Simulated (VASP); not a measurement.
# Vibrations of EuTiO3 at several levels of theory, part 2 of 3

How much do the zone-centre frequencies of EuTiO3 depend on the functional? The starting structure is a measured crystal structure from the Crystallography Open Database. These runs hold a net moment, 7.0 μB a cell; experiment finds antiferromagnetic order in this phase at low temperature (arxiv:0706.1882), so these aren't the modes of its ground state.

VASP 6.6.1.

## (2) Modes with LDA+U (Eu f 6 eV, Ti d 4 eV) (continued)

Level of this step: LDA, DFT+U (Eu f 6 eV, Ti d 4 eV), spin-polarised from a ferromagnetic start; plane waves and PAW (Eu, Ti_sv, O) (VASP).

From OUTCAR (step 2):

```text
ion  position               nearest neighbor table
   1  0.000  0.000  0.000-   3 2.75   4 2.75   5 2.75   3 2.75   4 2.75   4 2.75   5 2.75   4 2.75
                             3 2.75   5 2.75   3 2.75   5 2.75
   2  0.500  0.500  0.500-   3 1.94   4 1.94   5 1.94   5 1.94   3 1.94   4 1.94
   3  0.500  0.000  0.500-   2 1.94   2 1.94   1 2.75   1 2.75   1 2.75   1 2.75
   4  0.000  0.500  0.500-   2 1.94   2 1.94   1 2.75   1 2.75   1 2.75   1 2.75
   5  0.500  0.500  0.000-   2 1.94   2 1.94   1 2.75   1 2.75   1 2.75   1 2.75

  LATTYP: Found a simple cubic cell.
 ALAT       =     3.8832902841

 Subroutine GETGRP returns: Found 48 space group operations
 (whereof 48 operations were pure point group operations)

The static configuration has the point symmetry O_h .

 Found     20 irreducible k-points:

   k-points           NKPTS =     20   k-points in BZ     NKDIM =     20   number of bands    NBANDS=     32

   dimension x,y,z NGX =    30 NGY =   30 NGZ =   30
   dimension x,y,z NGXF=    60 NGYF=   60 NGZF=   60

   ENCUT  =  520.0 eV  38.22 Ry    6.18 a.u.   7.22  7.22  7.22*2*pi/ulx,y,z

   NELECT =      47.0000    total number of electrons

 k-points in reciprocal lattice and weights: Automatic mesh
   0.00000000  0.00000000  0.00000000       0.005
   0.16666667  0.00000000  0.00000000       0.028
   0.33333333  0.00000000  0.00000000       0.028
   0.50000000  0.00000000  0.00000000       0.014
   0.16666667  0.16666667  0.00000000       0.056
   0.33333333  0.16666667  0.00000000       0.111
   0.50000000  0.16666667  0.00000000       0.056
   0.33333333  0.33333333  0.00000000       0.056
   0.50000000  0.33333333  0.00000000       0.056
[...]
0.50000000  0.50000000  0.33333333       0.028
   0.50000000  0.50000000  0.50000000       0.005

atom =   1  type =  1  l = 3

 onsite density matrix

spin component  1

  0.9797  0.0000 -0.0029  0.0000 -0.0000 -0.0000 -0.0000
  0.0000  0.9399  0.0000  0.0000  0.0000 -0.0000  0.0000
 -0.0029  0.0000  0.9812 -0.0000 -0.0000  0.0000  0.0000
  0.0000  0.0000 -0.0000  0.9774  0.0000  0.0000 -0.0000
 -0.0000  0.0000 -0.0000  0.0000  0.9812  0.0000  0.0029
 -0.0000 -0.0000  0.0000  0.0000  0.0000  0.9835 -0.0000
 -0.0000  0.0000  0.0000 -0.0000  0.0029 -0.0000  0.9797

spin component  2

  0.0024 -0.0000 -0.0015 -0.0000 -0.0000  0.0000  0.0000
 -0.0000  0.0015 -0.0000 -0.0000 -0.0000  0.0000  0.0000
 -0.0015 -0.0000  0.0032  0.0000  0.0000 -0.0000  0.0000
 -0.0000 -0.0000  0.0000  0.0013  0.0000  0.0000  0.0000
 -0.0000 -0.0000  0.0000  0.0000  0.0032 -0.0000  0.0015
  0.0000  0.0000 -0.0000  0.0000 -0.0000  0.0043  0.0000
  0.0000  0.0000  0.0000  0.0000  0.0015  0.0000  0.0024

 occupancies and eigenvectors

  o =  0.0013  v =  0.0000  0.0000  0.0000  0.0000  0.0000  0.0000  0.0000 -0.0000 -0.0000 -0.0000  0.0001 -0.6124 -0.0000  0.7905      0.0000  0.0000  0.0000  0.0000  0.0000  0.0000  0.0000  0.0000  0.0000  0.0000  0.0000  0.0000  0.0000  0.0000
  o =  0.0013  v =  0.0000  0.0000  0.0000  0.0000  0.0000  0.0000  0.0000  0.0000 -0.0000  0.0000  1.0000  0.0000 -0.0001 -0.0000      0.0000  0.0000  0.0000  0.0000  0.0000  0.0000  0.0000  0.0000  0.0000  0.0000  0.0000  0.0000  0.0000  0.0000
  o =  0.0013  v =  0.0000  0.0000  0.0000  0.0000  0.0000  0.0000  0.0000  0.7906  0.0000  0.6124 -0.0000 -0.0000  0.0000  0.0000      0.0000  0.0000  0.0000  0.0000  0.0000  0.0000  0.0000  0.0000  0.0000  0.0000  0.0000  0.0000  0.0000  0.0000
  o =  0.0015  v =  0.0000  0.0000  0.0000  0.0000  0.0000  0.0000  0.0000 -0.0000  1.0000 -0.0000  0.0000 -0.0000  0.0000  0.0000      0.0000  0.0000  0.0000  0.0000  0.0000  0.0000  0.0000  0.0000  0.0000  0.0000  0.0000  0.0000  0.0000  0.0000
  o =  0.0043  v =  0.0000  0.0000  0.0000  0.0000  0.0000  0.0000  0.0000  0.0000 -0.0000 -0.0000 -0.0000  0.7905 -0.0000  0.6124      0.0000  0.0000  0.0000  0.0000  0.0000  0.0000  0.0000  0.0000  0.0000  0.0000  0.0000  0.0000  0.0000  0.0000
  o =  0.0043  v =  0.0000  0.0000  0.0000  0.0000  0.0000  0.0000  0.0000 -0.0000  0.0000  0.0000  0.0001  0.0000  1.0000  0.0000      0.0000  0.0000  0.0000  0.0000  0.0000  0.0000  0.0000  0.0000  0.0000  0.0000  0.0000  0.0000  0.0000  0.0000
  o =  0.0043  v =  0.0000  0.0000  0.0000  0.0000  0.0000  0.0000  0.0000 -0.6124 -0.0000  0.7906 -0.0000  0.0000 -0.0000  0.0000      0.0000  0.0000  0.0000  0.0000  0.0000  0.0000  0.0000  0.0000  0.0000  0.0000  0.0000  0.0000  0.0000  0.0000
  o =  0.9399  v =  0.0000 -1.0000  0.0000  0.0000  0.0000 -0.0000 -0.0000  0.0000  0.0000  0.0000  0.0000  0.0000  0.0000  0.0000      0.0000  0.0000  0.0000  0.0000  0.0000  0.0000  0.0000  0.0000  0.0000  0.0000  0.0000  0.0000  0.0000  0.0000
  o =  0.9774  v =  0.0000 -0.0000  0.0000  0.0001 -0.6133 -0.0000  0.7899  0.0000  0.0000  0.0000  0.0000  0.0000  0.0000  0.0000      0.0000  0.0000  0.0000  0.0000  0.0000  0.0000  0.0000  0.0000  0.0000  0.0000  0.0000  0.0000  0.0000  0.0000
  o =  0.9774  v =  0.0000 -0.0000 -0.0000 -1.0000 -0.0001  0.0011  0.0001  0.0000  0.0000  0.0000  0.0000  0.0000  0.0000  0.0000      0.0000  0.0000  0.0000  0.0000  0.0000  0.0000  0.0000  0.0000  0.0000  0.0000  0.0000  0.0000  0.0000  0.0000
  o =  0.9774  v = -0.7906  0.0000 -0.6124  0.0000 -0.0000 -0.0000 -0.0000  0.0000  0.0000  0.0000  0.0000  0.0000  0.0000  0.0000      0.0000  0.0000  0.0000  0.0000  0.0000  0.0000  0.0000  0.0000  0.0000  0.0000  0.0000  0.0000  0.0000  0.0000
  o =  0.9835  v =  0.0000  0.0000 -0.0000  0.0000  0.7899  0.0012  0.6133  0.0000  0.0000  0.0000  0.0000  0.0000  0.0000  0.0000      0.0000  0.0000  0.0000  0.0000  0.0000  0.0000  0.0000  0.0000  0.0000  0.0000  0.0000  0.0000  0.0000  0.0000
  o =  0.9835  v =  0.0000  0.0000  0.0000 -0.0011  0.0009 -1.0000  0.0007  0.0000  0.0000  0.0000  0.0000  0.0000  0.0000  0.0000      0.0000  0.0000  0.0000  0.0000  0.0000  0.0000  0.0000  0.0000  0.0000  0.0000  0.0000  0.0000  0.0000  0.0000
  o =  0.9835  v = -0.6124  0.0000  0.7906 -0.0000  0.0000  0.0000  0.0000  0.0000  0.0000  0.0000  0.0000  0.0000  0.0000  0.0000      0.0000  0.0000  0.0000  0.0000  0.0000  0.0000  0.0000  0.0000  0.0000  0.0000  0.0000  0.0000  0.0000  0.0000

atom =   2  type =  2  l = 2

 onsite density matrix

spin component  1

  0.1195  0.0000 -0.0000  0.0000 -0.0000
  0.0000  0.1195  0.0000 -0.0000 -0.0000
 -0.0000  0.0000  0.2599  0.0000  0.0001
  0.0000 -0.0000  0.0000  0.1194  0.0000
 -0.0000 -0.0000  0.0001  0.0000  0.2600

spin component  2

  0.1048  0.0000 -0.0000  0.0000 -0.0000
  0.0000  0.1048  0.0000 -0.0000 -0.0000
 -0.0000  0.0000  0.2579  0.0000  0.0001
  0.0000 -0.0000  0.0000  0.1048  0.0000
 -0.0000 -0.0000  0.0001  0.0000  0.2580

[...]
1.941645  0.000000  1.941645     0.261913   -0.013570   -0.000000
      0.000000  1.941645  1.941645    -0.907209    0.003918   -0.000000
      1.941645  1.941645  0.000000     0.261913    0.003918   -0.000000

   4 f  =    7.752616 THz    48.711123 2PiTHz  258.599435 cm-1    32.062229 meV
             X         Y         Z           dx          dy          dz
      0.000000  0.000000  0.000000    -0.003284   -0.002494   -0.172915
      1.941645  1.941645  1.941645     0.015265    0.011595    0.803826
      1.941645  0.000000  1.941645    -0.007597   -0.000831   -0.400046
      0.000000  1.941645  1.941645    -0.001095   -0.005770   -0.400046
      1.941645  1.941645  0.000000    -0.007597   -0.005770   -0.057641

   5 f  =    7.752616 THz    48.711123 2PiTHz  258.599435 cm-1    32.062229 meV
             X         Y         Z           dx          dy          dz
      0.000000  0.000000  0.000000    -0.135261    0.107796    0.001014
      1.941645  1.941645  1.941645     0.628785   -0.501109   -0.004713
      1.941645  0.000000  1.941645    -0.312932    0.035933    0.002346
      0.000000  1.941645  1.941645    -0.045089    0.249390    0.002346
      1.941645  1.941645  0.000000    -0.312932    0.249390    0.000338

   6 f  =    7.752616 THz    48.711123 2PiTHz  258.599435 cm-1    32.062229 meV
             X         Y         Z           dx          dy          dz
      0.000000  0.000000  0.000000    -0.107751   -0.135242    0.003997
      1.941645  1.941645  1.941645     0.500899    0.628696   -0.018581
      1.941645  0.000000  1.941645    -0.249286   -0.045082    0.009247
      0.000000  1.941645  1.941645    -0.035918   -0.312888    0.009247
      1.941645  1.941645  0.000000    -0.249286   -0.312888    0.001332

   7 f  =    6.442109 THz    40.476963 2PiTHz  214.885619 cm-1    26.642409 meV
             X         Y         Z           dx          dy          dz
      0.000000  0.000000  0.000000    -0.000000    0.000000    0.000000
      1.941645  1.941645  1.941645     0.000000   -0.000000    0.000000
      1.941645  0.000000  1.941645     0.463792   -0.000000   -0.533667
      0.000000  1.941645  1.941645    -0.000000    0.009847    0.533667
      1.941645  1.941645  0.000000    -0.463792   -0.009847    0.000000

   8 f  =    6.442109 THz    40.476963 2PiTHz  214.885619 cm-1    26.642409 meV
             X         Y         Z           dx          dy          dz
      0.000000  0.000000  0.000000     0.000000    0.000000   -0.000000
      1.941645  1.941645  1.941645    -0.000000    0.000000    0.000000
      1.941645  0.000000  1.941645     0.089373    0.000000    0.090506
      0.000000  1.941645  1.941645     0.000000    0.695573   -0.090506
      1.941645  1.941645  0.000000    -0.089373   -0.695573   -0.000000

   9 f  =    6.442109 THz    40.476963 2PiTHz  214.885619 cm-1    26.642409 meV
             X         Y         Z           dx          dy          dz
      0.000000  0.000000  0.000000     0.000000   -0.000000    0.000000
      1.941645  1.941645  1.941645    -0.000000    0.000000   -0.000000
      1.941645  0.000000  1.941645    -0.526222    0.000000   -0.454982
      0.000000  1.941645  1.941645    -0.000000    0.126814    0.454982
      1.941645  1.941645  0.000000     0.526222   -0.126814   -0.000000

  10 f  =    2.778155 THz    17.455663 2PiTHz   92.669276 cm-1    11.489521 meV
             X         Y         Z           dx          dy          dz
      0.000000  0.000000  0.000000     0.043887   -0.563844   -0.177370
      1.941645  1.941645  1.941645    -0.025936    0.333223    0.104823
      1.941645  0.000000  1.941645    -0.033774    0.315337    0.136499
      0.000000  1.941645  1.941645    -0.024544    0.433918    0.136499
      1.941645  1.941645  0.000000    -0.033774    0.433918    0.099197

  11 f  =    2.778155 THz    17.455663 2PiTHz   92.669276 cm-1    11.489521 meV
             X         Y         Z           dx          dy          dz
      0.000000  0.000000  0.000000     0.013769   -0.176835    0.565550
      1.941645  1.941645  1.941645    -0.008137    0.104507   -0.334231
      1.941645  0.000000  1.941645    -0.010596    0.098897   -0.435231
      0.000000  1.941645  1.941645    -0.007700    0.136087   -0.435231
      1.941645  1.941645  0.000000    -0.010596    0.136087   -0.316291

  12 f  =    2.778155 THz    17.455663 2PiTHz   92.669276 cm-1    11.489521 meV
             X         Y         Z           dx          dy          dz
      0.000000  0.000000  0.000000    -0.590924   -0.045996    0.000005
      1.941645  1.941645  1.941645     0.349226    0.027183   -0.000003
      1.941645  0.000000  1.941645     0.454758    0.025724   -0.000004
      0.000000  1.941645  1.941645     0.330482    0.035397   -0.000004
      1.941645  1.941645  0.000000     0.454758    0.035397   -0.000003

  13 f/i=    0.016274 THz     0.102251 2PiTHz    0.542832 cm-1     0.067303 meV
             X         Y         Z           dx          dy          dz
      0.000000  0.000000  0.000000     0.660167   -0.421470   -0.071760
      1.941645  1.941645  1.941645     0.367221   -0.234444   -0.039917
      1.941645  0.000000  1.941645     0.211012   -0.135123   -0.022937
      0.000000  1.941645  1.941645     0.211649   -0.134716   -0.022937
      1.941645  1.941645  0.000000     0.211012   -0.134716   -0.023006

  14 f/i=    0.016274 THz     0.102251 2PiTHz    0.542832 cm-1     0.067303 meV
             X         Y         Z           dx          dy          dz
      0.000000  0.000000  0.000000     0.418176    0.609082    0.269731
      1.941645  1.941645  1.941645     0.232612    0.338805    0.150039
      1.941645  0.000000  1.941645     0.133663    0.195271    0.086215
      0.000000  1.941645  1.941645     0.134067    0.194684    0.086215
      1.941645  1.941645  0.000000     0.133663    0.194684    0.086476

  15 f/i=    0.016274 THz     0.102251 2PiTHz    0.542832 cm-1     0.067303 meV
             X         Y         Z           dx          dy          dz
      0.000000  0.000000  0.000000    -0.088969   -0.264554    0.735325
      1.941645  1.941645  1.941645    -0.049490   -0.147159    0.409028
      1.941645  0.000000  1.941645    -0.028438   -0.084816    0.235035
      0.000000  1.941645  1.941645    -0.028524   -0.084561    0.235035
      1.941645  1.941645  0.000000    -0.028438   -0.084561    0.235745

 ELASTIC MODULI CONTR FROM IONIC RELAXATION (kBar)
 Direction    XX          YY          ZZ          XY          YZ          ZX
 --------------------------------------------------------------------------------
 XX           0.0000      0.0000      0.0000      0.0000      0.0000      0.0000
 YY           0.0000      0.0000      0.0000      0.0000      0.0000      0.0000
 ZZ           0.0000      0.0000      0.0000      0.0000      0.0000      0.0000
 XY           0.0000      0.0000      0.0000      0.0000      0.0000      0.0000
 YZ           0.0000      0.0000      0.0000      0.0000      0.0000      0.0000
 ZX           0.0000      0.0000      0.0000      0.0000      0.0000      0.0000
 --------------------------------------------------------------------------------

 total charge
# of ion       s       p       d       f       tot
--------------------------------------------------
    1        2.012   5.732   0.247   6.832  14.823
    2        2.248   6.357   1.678   0.000  10.283
    3        1.551   3.488   0.000   0.000   5.039
    4        1.551   3.488   0.000   0.000   5.039
    5        1.551   3.488   0.000   0.000   5.039
--------------------------------------------------
tot          8.913  22.552   1.924   6.832  40.221

 magnetization (x)
# of ion       s       p       d       f       tot
--------------------------------------------------
    1       -0.012  -0.094   0.031   6.797   6.723
    2        0.000   0.001   0.047   0.000   0.048
    3       -0.001  -0.017   0.000   0.000  -0.018
    4       -0.001  -0.017   0.000   0.000  -0.018
    5       -0.001  -0.017   0.000   0.000  -0.018
--------------------------------------------------
tot         -0.013  -0.144   0.079   6.797   6.719

[... 6 further parts left out ...]
[key lines of the parts left out:]
E-fermi :   5.8310
```

The last energy, forces, stress and levels in OUTCAR belong to the last displaced cell, not to the cell of POSCAR. The PAW data sets were made with PBE, a small mismatch for LDA.

LDA+U (Eu f 6 eV, Ti d 4 eV): the zone-centre modes are T1u (3) 609.3, T1u (2) 258.6, T2u 214.9, T1u (1) 92.7 cm⁻¹.

## (3) Modes with LDA+U (Eu f 6 eV, Ti d 4 eV) at the measured cell

A relaxation of the atoms in the fixed cell, not shown, had nothing to move.

INCAR

```
SYSTEM = EuTiO3
PREC = Accurate
ENCUT = 520
EDIFF = 1E-08
NELM = 150
ISMEAR = 0
SIGMA = 0.03
LREAL = .FALSE.
ALGO = Normal
GGA = CA
NBANDS = 32
ISPIN = 2
MAGMOM = 7 1 0 0 0
LDAU = .TRUE.
LDAUTYPE = 2
LDAUL = 3 2 -1
LDAUU = 6 4 0
LDAUJ = 0 0 0
LDAUPRINT = 1
LASPH = .TRUE.
LMAXMIX = 6
AMIX = 0.2
BMIX = 1E-04
AMIX_MAG = 0.8
BMIX_MAG = 1E-04
LORBIT = 11
LWAVE = .FALSE.
LCHARG = .FALSE.
KPAR = 4
IBRION = 6
NFREE = 2
POTIM = 0.015
NSW = 1
ISIF = 2
```

POSCAR

```
EuTiO3
1.0
    3.9050000000      0.0000000000      0.0000000000
    0.0000000000      3.9050000000      0.0000000000
    0.0000000000      0.0000000000      3.9050000000
Eu Ti O
1 1 3
Direct
    0.0000000000      0.0000000000      0.0000000000
    0.5000000000      0.5000000000      0.5000000000
    0.5000000000      0.0000000000      0.5000000000
    0.0000000000      0.5000000000      0.5000000000
    0.5000000000      0.5000000000      0.0000000000
```

KPOINTS

```
Automatic mesh
0
Gamma
6 6 6
0 0 0
```

The projector-augmented-wave data sets are Eu, Ti_sv and O (PBE family, release 64).

Launch:

```
> mpirun -np 4 vasp_std
```

The log of the run:

```text
[banner, memory and clock lines left out]
running    4 mpi-ranks, on    1 nodes
[...]
[... a notice as in an earlier step ...]

 LDA part: xc-table for (Slater(with rela. corr.)+CA(PZ))
 , standard interpolation
 POSCAR, INCAR and KPOINTS ok, starting setup
[...]
entering main loop
       N       E                     dE             d eps       ncg     rms          rms(c)
DAV:   1     0.465498676011E+03    0.46550E+03   -0.20940E+04  3760   0.595E+03
DAV:   2     0.243766511799E+02   -0.44112E+03   -0.38334E+03  3680   0.803E+02
DAV:   3    -0.469423450188E+02   -0.71319E+02   -0.70516E+02  4296   0.221E+02
DAV:   4    -0.533599948929E+02   -0.64176E+01   -0.64045E+01  4920   0.498E+01
[...]
DAV:  22    -0.500551371767E+02   -0.14362E-06   -0.79106E-07  4176   0.861E-03    0.478E-03
DAV:  23    -0.500551372012E+02   -0.24544E-07   -0.19527E-07  4048   0.533E-03    0.541E-03
DAV:  24    -0.500551372037E+02   -0.25129E-08   -0.64541E-08  3160   0.204E-03
   1 F= -.50055137E+02 E0= -.50055137E+02  d E =-.828835E-16  mag=     7.0000
[... from here on, the cycles between the ionic steps are left out ...]
   2 F= -.50054855E+02 E0= -.50054855E+02  d E =-.844795E-16  mag=     7.0000
   3 F= -.50054855E+02 E0= -.50054855E+02  d E =-.843503E-16  mag=     7.0000
   4 F= -.50054100E+02 E0= -.50054100E+02  d E =-.593588E-16  mag=     7.0000
   5 F= -.50054100E+02 E0= -.50054100E+02  d E =-.596154E-16  mag=     7.0000
   6 F= -.50054736E+02 E0= -.50054736E+02  d E =-.822710E-16  mag=     7.0000
   7 F= -.50054736E+02 E0= -.50054736E+02  d E =-.824671E-16  mag=     7.0000
   8 F= -.50053284E+02 E0= -.50053284E+02  d E =-.640256E-16  mag=     7.0000
   9 F= -.50053284E+02 E0= -.50053284E+02  d E =-.640357E-16  mag=     7.0000
 Finite differences progress:
  Degree of freedom:   4/  4
  Displacement:        2/  2
  Total:               8/  8
```

Wall time 11 min (4 MPI ranks of AMD EPYC 7R43, shared host); peak memory 1.6 GiB; 43 min of CPU time.

From OUTCAR (step 3):

```text
  Total       -1.2075298     -1.1918513     -1.2075298      0.0000000      0.0000000      0.0000000
  in kB      -32.4896729    -32.0678273    -32.4896729      0.0000000      0.0000000      0.0000000
  external PRESSURE =     -32.3490577 kB  Pullay stress =       0.0000000 kB

 POSITION                                       TOTAL-FORCE (eV/Angst)
 -----------------------------------------------------------------------------------
      0.00000      0.00000      0.00000         0.000000     -0.014878     -0.000000
      1.95250      1.95250      1.95250         0.000000     -0.085032     -0.000000
      1.95250     -0.01500      1.95250        -0.000000      0.247147      0.000000
      0.00000      1.95250      1.95250         0.000000     -0.073618     -0.000000
      1.95250      1.95250      0.00000         0.000000     -0.073618     -0.000000
 -----------------------------------------------------------------------------------
    total drift:                                0.000000      0.000113     -0.000000

  FREE ENERGIE OF THE ION-ELECTRON SYSTEM (eV)
  ---------------------------------------------------
  free  energy   TOTEN  =       -50.0532843766 eV

  energy  without entropy=      -50.0532843766  energy(sigma->0) =      -50.05328438

 magnetization (x)
# of ion       s       p       d       f       tot
--------------------------------------------------
    1       -0.012  -0.094   0.031   6.800   6.725
    2        0.000   0.001   0.046   0.000   0.047
    3       -0.001  -0.017   0.000   0.000  -0.017
    4       -0.001  -0.017   0.000   0.000  -0.017
    5       -0.001  -0.017   0.000   0.000  -0.017
--------------------------------------------------
tot         -0.013  -0.144   0.077   6.800   6.719

[... 1 part as in an earlier step ...]

[... 2 further parts left out ...]
[key lines of the parts left out:]
E-fermi :   5.6537
```

The last energy, forces and stress in OUTCAR belong to the last displaced cell, not to that of POSCAR.

With LDA+U (Eu f 6 eV, Ti d 4 eV) at the measured cell the modes are T1u (3) 585.0, T1u (2) 251.5, T2u 214.4, T1u (1) 82.0 cm⁻¹; the largest shift is -24.3 cm⁻¹, in T1u (3), from LDA+U (Eu f 6 eV, Ti d 4 eV).

(Part 2 of 3 ends here.)

[Lines on the potential files, build, host, timing and source positions are cut from VASP's logs without a mark.]

[Logs are printed without paths, hosts, clocks, repeated set-up lines and the standing remarks that a program may print on its own settings, such as how far it seeks lower states.]

[Hosts, paths, dates, database ids (printed as entryN), source tags and the programs' standing remarks are cut or masked in the printed files.]
